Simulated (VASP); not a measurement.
Pr4O, 10 atoms in the cell. The typed cell holds 10 atoms: a = 5.173 Å, b = 5.172 Å, c = 10.344 Å, α = 90.00°, β = 90.00°, γ = 90.00°. 

```yaml
Program: VASP 6.6.1
Task: single point
Functional: PBE
Potentials_or_basis: VASP PAW PBE potentials, release 64 (Pr_3, O), 4f in core
Cutoff: 600 eV
k_mesh: 4 × 4 × 2
Occupations: gaussian, width 0.2 eV
Spin: no spin polarisation
Dipole_correction: no
Mended: yes
Further_INCAR_settings: ALGO = Normal; EDIFF = 1e-06; NBANDS = 61
```

Potentials or basis: VASP PAW PBE potentials, release 64 (Pr_3, O), 4f in core.

Launch:

```bash
$ cat potpaw_PBE.64/Pr_3/POTCAR potpaw_PBE.64/O/POTCAR > POTCAR
$ mpirun -np 1 vasp_std > vasp.out
```

Hardware: 1 thread of Intel(R) Xeon(R) Platinum 8259CL CPU @ 2.50GHz (Skylake/Cascade Lake), on a shared host.

Task: Estimate the wall time of this run.

Result: Run time: 10 min on 1 thread of Intel(R) Xeon(R) Platinum 8259CL CPU @ 2.50GHz (Skylake/Cascade Lake) (shared host), peak memory 0.57 GiB. Counts: scf iterations 15, k points 20.
